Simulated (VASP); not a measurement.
Crystal: AgB2.

```
Ag B
1.0
     3.00000    0.00000    0.00000
    -1.50000    2.59808    0.00000
     0.00000    0.00000    3.24000
Ag B
1 2
Direct
  0.00000 0.00000 0.00000
  0.66667 0.33333 0.50000
  0.33333 0.66667 0.50000
```

- Program: VASP 6.6.1
- Task: single point
- Functional: r2SCAN
- Potentials or basis: VASP PAW PBE potentials, release 64 (Ag, B)
- Cutoff: 900 eV
- k mesh: 7 × 7 × 6
- Occupations: gaussian, width 0.02 eV
- Spin: no spin polarisation

On this cell: pressure 53.2 GPa; largest force under 0.003 eV/Å; band gap on the k mesh none (metal or under the smearing width).

The same run follows on a disturbed copy (grid = ENCUT=900 k=7x7x6 ISMEAR=0 SIGMA=0.02 PREC=Accurate EDIFF=1e-08 LREAL=False ADDGRID=False LASPH=True; atoms moved at random, drawn with an rms of 0.1 Å):

```
CELL_PARAMETERS angstrom
3.00000 0.00000 0.00000
-1.50000 2.59808 0.00000
0.00000 0.00000 3.24000
ATOMIC_POSITIONS crystal
Ag 0.01720 0.00143 0.98922
B 0.65377 0.32207 0.47093
B 0.34214 0.70376 0.51561
```

Task: What changes?

Result: The energy (extrapolated to zero smearing) moves by +58.2 meV/atom; pressure 57.5 GPa; largest force 1.841 eV/Å; band gap on the k mesh none (metal or under the smearing width).

Forces on the atoms (eV/Å):
```
Ag  -0.285  0.038  0.242
B    0.118  1.270  1.043
B    0.167 -1.308 -1.285
```

Stress tensor (GPa, compression positive):
```
38.35 -0.22 -0.36
-0.22 50.72  1.10
-0.36  1.10 83.53
```

Caveats: the PAW data sets were made with another functional, which shifts forces and pressure a little; the pressure on the cell as given is tens of GPa (some runs).

Run times: of two timed runs behind this (r2SCAN single point; inputs of 3 atoms), the shorter took 48 s of wall time and the longer 3.3 min, on one MPI rank of Intel Xeon 6975P-C (Granite Rapids). Launch command: `mpirun -np 1 vasp_std > vasp.out`. The hosts were shared with other jobs, which can slow a run.
